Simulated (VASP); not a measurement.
# HfPRu (P-62m) in VASP: single point with r2SCAN

Aim: the single point of HfPRu with r2SCAN.

All numbers are computed with VASP 6.6.1; they aren't measurements. Logs are shortened: lines on timing, memory, paths and dates and some standing lists are left out, and cuts for length are marked.

### 1 The cell of the first run

The structure is hexagonal, space group P-62m (No. 189). The conventional cell has a = 6.397 Å, b = 6.397 Å, c = 3.781 Å, α = 90.00°, β = 90.00°, γ = 120.00°. Hf (site symmetry m2m) has 5 P at 2.66 to 2.70 Å and 6 Ru at 2.87 to 2.99 Å and 4 Hf at 3.33 Å within 3.5 Å. P (site symmetry -6) has 3 Ru at 2.46 Å and 6 Hf at 2.70 Å within 3.2 Å. Within 3.2 Å of P (site symmetry -62m) lie 6 Ru at 2.46 Å and 3 Hf at 2.66 Å. Ru (site symmetry m2m) has 4 P at 2.46 Å and 2 Ru at 2.73 Å and 6 Hf at 2.87 to 2.99 Å within 3.2 Å.

### 2 Single point, r2SCAN

The input, POSCAR:

```
HfPRu
1.0
    6.3966107296      0.0000000000      0.0000000000
   -3.1983053648      5.5396273900      0.0000000000
    0.0000000000      0.0000000000      3.7808190816
Hf P Ru
3 3 3
Direct
    0.0000000000      0.5834687356      0.5000000000
    0.4165312644      0.4165312644      0.5000000000
    0.5834687356      0.0000000000      0.5000000000
    0.6666666667      0.3333333333      0.0000000000
    0.3333333333      0.6666666667      0.0000000000
    0.0000000000      0.0000000000      0.5000000000
    0.2463640014      0.0000000000      0.0000000000
    0.7536359986      0.7536359986      0.0000000000
    0.0000000000      0.2463640014      0.0000000000
```

The input, INCAR.step1:

```
SYSTEM = HfPRu
  PREC = Accurate
  ENCUT = 520
  ISMEAR = 0
  SIGMA = 0.1
  LREAL = .FALSE.
  LASPH = .TRUE.
  NELM = 100
  NBANDS = 54
  GGA = PE
  ALGO = Normal
  EDIFF = 1E-4
  LWAVE = .TRUE.
  LCHARG = .FALSE.
```

The input, INCAR.step2:

```
SYSTEM = HfPRu
  PREC = Accurate
  ENCUT = 520
  EDIFF = 1E-6
  ISMEAR = 0
  SIGMA = 0.1
  LREAL = .FALSE.
  LASPH = .TRUE.
  NELM = 100
  ALGO = Normal
  ISIF = 2
  LWAVE = .FALSE.
  LCHARG = .TRUE.
  METAGGA = R2SCAN
  LMIXTAU = .TRUE.
  LELF = .TRUE.
  LVHAR = .TRUE.
  NBANDS = 54
  ISTART = 1
```

The input, KPOINTS:

```
regular mesh
0
G
  6 6 10
  0 0 0
```

Potentials or basis: VASP PAW PBE potentials, release 64 (Hf_pv, P, Ru_pv).

Started as:

```sh
cat potpaw_PBE.64/Hf_pv/POTCAR potpaw_PBE.64/P/POTCAR potpaw_PBE.64/Ru_pv/POTCAR > POTCAR
cp INCAR.step1 INCAR
mpirun -np 1 vasp_std > vasp.out
cp INCAR.step2 INCAR
mpirun -np 1 vasp_std > vasp.out
```

OUTCAR:

```text
SYSTEM = HfPRu
   PREC = Accurate
   ENCUT = 520
   EDIFF = 1E-6
   ISMEAR = 0
   LREAL = .FALSE.
   LASPH = .TRUE.
   NELM = 100
   ISIF = 2
   METAGGA = R2SCAN
   ISTART = 1

 ion  position               nearest neighbor table
   1  0.000  0.583  0.500-   6 2.66   5 2.70   5 2.70   4 2.70   4 2.70   9 2.87   9 2.87   8 2.99
                             8 2.99   7 2.99   7 2.99   2 3.33   2 3.33   3 3.33   3 3.33
   2  0.417  0.417  0.500-   6 2.66   4 2.70   4 2.70   5 2.70   5 2.70   8 2.87   8 2.87   9 2.99
                             9 2.99   7 2.99   7 2.99   1 3.33   1 3.33   3 3.33   3 3.33
   3  0.583  0.000  0.500-   6 2.66   4 2.70   4 2.70   5 2.70   5 2.70   7 2.87   7 2.87   9 2.99
                             8 2.99   8 2.99   9 2.99   2 3.33   1 3.33   2 3.33   1 3.33
   4  0.667  0.333  0.000-   9 2.46   7 2.46   8 2.46   3 2.70   3 2.70   1 2.70   1 2.70   2 2.70
                             2 2.70
   5  0.333  0.667  0.000-   7 2.46   9 2.46   8 2.46   1 2.70   1 2.70   3 2.70   3 2.70   2 2.70
                             2 2.70
   6  0.000  0.000  0.500-   7 2.46   7 2.46   9 2.46   8 2.46   8 2.46   9 2.46   3 2.66   2 2.66
                             1 2.66
   7  0.246  0.000  0.000-   5 2.46   4 2.46   6 2.46   6 2.46   9 2.73   8 2.73   3 2.87   3 2.87
                             1 2.99   2 2.99   1 2.99   2 2.99
   8  0.754  0.754  0.000-   5 2.46   4 2.46   6 2.46   6 2.46   7 2.73   9 2.73   2 2.87   2 2.87
                             1 2.99   1 2.99   3 2.99   3 2.99
   9  0.000  0.246  0.000-   4 2.46   5 2.46   6 2.46   6 2.46   7 2.73   8 2.73   1 2.87   1 2.87
                             2 2.99   2 2.99   3 2.99   3 2.99

  LATTYP: Found a hexagonal cell.
 ALAT       =     6.3966107296
 C/A-ratio  =     0.5910659944

  Lattice vectors:

 A1 = (   6.3966107296,   0.0000000000,   0.0000000000)
 A2 = (  -3.1983053648,   5.5396273900,   0.0000000000)
 A3 = (   0.0000000000,   0.0000000000,   3.7808190816)

Analysis of symmetry for initial positions (statically):
=====================================================================
 Subroutine PRICEL returns:
 Original cell was already a primitive cell.

 Routine SETGRP: Setting up the symmetry group for a
 hexagonal supercell.

 Subroutine GETGRP returns: Found 12 space group operations
 (whereof 12 operations were pure point group operations)
 out of a pool of 24 trial point group operations.

The static configuration has the point symmetry D_3h.

Analysis of symmetry for dynamics (positions and initial velocities):
=====================================================================
 Subroutine PRICEL returns:
 Original cell was already a primitive cell.

[... 132 lines left out ...]
   NELECT =      87.0000    total number of electrons
   NUPDOWN=      -1.0000    fix difference up-down
   EMIN   =  10.00;   EMAX   =-10.00  energy-range for DOS
   EFERMI =   0.00;   METHOD = LEGACY
   ISMEAR =     0;   SIGMA  =   0.10  broadening in eV -4-tet -1-fermi 0-gaus
   EFERMI_NEDOS =   21; number of points for ismear=-14 and -15
   IALGO  =     38    algorithm
   IMIX   =      4    mixing-type and parameters
     AMIX     =   0.40;   BMIX     =  1.00
     AMIX_MAG =   1.60;   BMIX_MAG =  1.00
  volume/ion in A,a.u.               =      14.89       100.45
  Fermi-wavevector in a.u.,A,eV,Ry     =   1.417672  2.679012 27.344910  2.009794
  Thomas-Fermi vector in A             =   2.538878
   LORBIT       =      0    0 simple, 1 ext, 2 COOP (PROOUT), +10 PAW based schemes
   METAGGA = R2SCAN    functional components
   LHFCALC =     F    Hartree Fock is set to
   AEXX    =    0.0000 exact exchange contribution
   IVDW    =     0    specifies the selected vdW correction
   LEPSILON=     F    determine dielectric tensor
   LRPA    =     F    only Hartree local field effects (RPA)
 non-spin polarized calculation
 Gauss-broadening in eV      SIGMA  =   0.10
  energy-cutoff  :      520.00
  volume of cell :      133.97
 maximum number of plane-waves:      3651
 NGX is ok and might be reduce to    48
   NGX = 23   NGY = 23   NGZ = 15

 number of electron      87.0000020 magnetization

 Free energy of the ion-electron system (eV)
  ---------------------------------------------------
  ext. energy  EPLUGINS =         0.00000000
  ---------------------------------------------------
  free energy    TOTEN  =      -249.04715541 eV

  energy without entropy =     -249.01421573  energy(sigma->0) =     -249.03068557

 E-fermi :   9.9994     XC(G=0): -13.6874

 val. band max:        9.9895310290   @ k =   0.5000   0.0000   0.3000
 cond. band min:      10.0054439128   @ k =   0.3333   0.0000   0.3000
 fundamental gap:      0.0159128838
 Fermi energy:         9.9993652295

 k-point     1 :       0.0000    0.0000    0.0000
  band No.  band energies     occupation
      1     -34.5033      2.00000
      2     -34.2691      2.00000
      3     -34.2691      2.00000
      4     -34.0911      2.00000
      5     -34.0911      2.00000
      6     -34.0493      2.00000
[... 1357 lines left out ...]
     53      13.5010      0.00000
     54      14.0743      0.00000

 [... further k-points ...]

------------------------ aborting loop because EDIFF is reached ----------------------------------------

  FORCE on cell =-STRESS in cart. coord.  units (eV):
  Direction    XX          YY          ZZ          XY          YZ          ZX
  --------------------------------------------------------------------------------------
  -------------------------------------------------------------------------------------
  Total       -0.5189116     -0.5189116     -0.6591180      0.0000000      0.0000000      0.0000000
  in kB       -6.2056539     -6.2056539     -7.8823807      0.0000000      0.0000000      0.0000000
  external PRESSURE =      -6.7645629 kB  Pullay stress =       0.0000000 kB

 VOLUME and BASIS-vectors are now :
 -----------------------------------------------------------------------------
  energy-cutoff  :      520.00
  volume of cell :      133.97
      direct lattice vectors                 reciprocal lattice vectors
     6.396610730  0.000000000  0.000000000     0.156332790  0.090258778  0.000000000
    -3.198305365  5.539627390  0.000000000     0.000000000  0.180517556  0.000000000
     0.000000000  0.000000000  3.780819082     0.000000000  0.000000000  0.264492952

 POSITION                                       TOTAL-FORCE (eV/Angst)
 -----------------------------------------------------------------------------------
     -1.86611      3.23220      1.89041         0.001131     -0.001960      0.000000
      1.33219      2.30743      1.89041         0.001131      0.001960      0.000000
      3.73222      0.00000      1.89041        -0.002263     -0.000000      0.000000
      3.19831      1.84654      0.00000         0.000000     -0.000000      0.000000
     -0.00000      3.69308      0.00000         0.000000     -0.000000      0.000000
      0.00000      0.00000      1.89041         0.000000     -0.000000      0.000000
      1.57589      0.00000      0.00000         0.071959     -0.000000     -0.000000
      2.41036      4.17486      0.00000        -0.035980     -0.062319      0.000000
     -0.78795      1.36476      0.00000        -0.035980      0.062319      0.000000
 -----------------------------------------------------------------------------------
    total drift:                               -0.000001     -0.000002      0.000000

  FREE ENERGIE OF THE ION-ELECTRON SYSTEM (eV)
  ---------------------------------------------------
  free  energy   TOTEN  =      -249.0471554065 eV

  energy  without entropy=     -249.0142157253  energy(sigma->0) =     -249.03068557
```

It took 10 min on 1 thread of Intel Xeon Platinum 8488C (Sapphire Rapids), shared host; peak memory 0.43 GiB.

Results:

| Property | Result |
| --- | --- |
| Free energy | -249.0472 eV |
| Pressure | -0.7 GPa |
| Largest force | 0.072 eV/Å |
| Band gap on the k mesh | zero (an odd number of electrons rules out a gap without spin polarisation) |

Forces in eV/Å, atoms in the order of the input:
```
Hf   0.001 -0.002  0.000
Hf   0.001  0.002  0.000
Hf  -0.002  0.000  0.000
P    0.000  0.000  0.000
P    0.000  0.000  0.000
P    0.000  0.000  0.000
Ru   0.072  0.000  0.000
Ru  -0.036 -0.062  0.000
Ru  -0.036  0.062  0.000
```

Stress tensor (GPa, compression positive):
```
-0.62  0.00  0.00
 0.00 -0.62  0.00
 0.00  0.00 -0.79
```

Caveat: the PAW data sets were made with another functional, which shifts forces and pressure a little; spin-orbit coupling is left out, which moves the levels of the heavy elements.
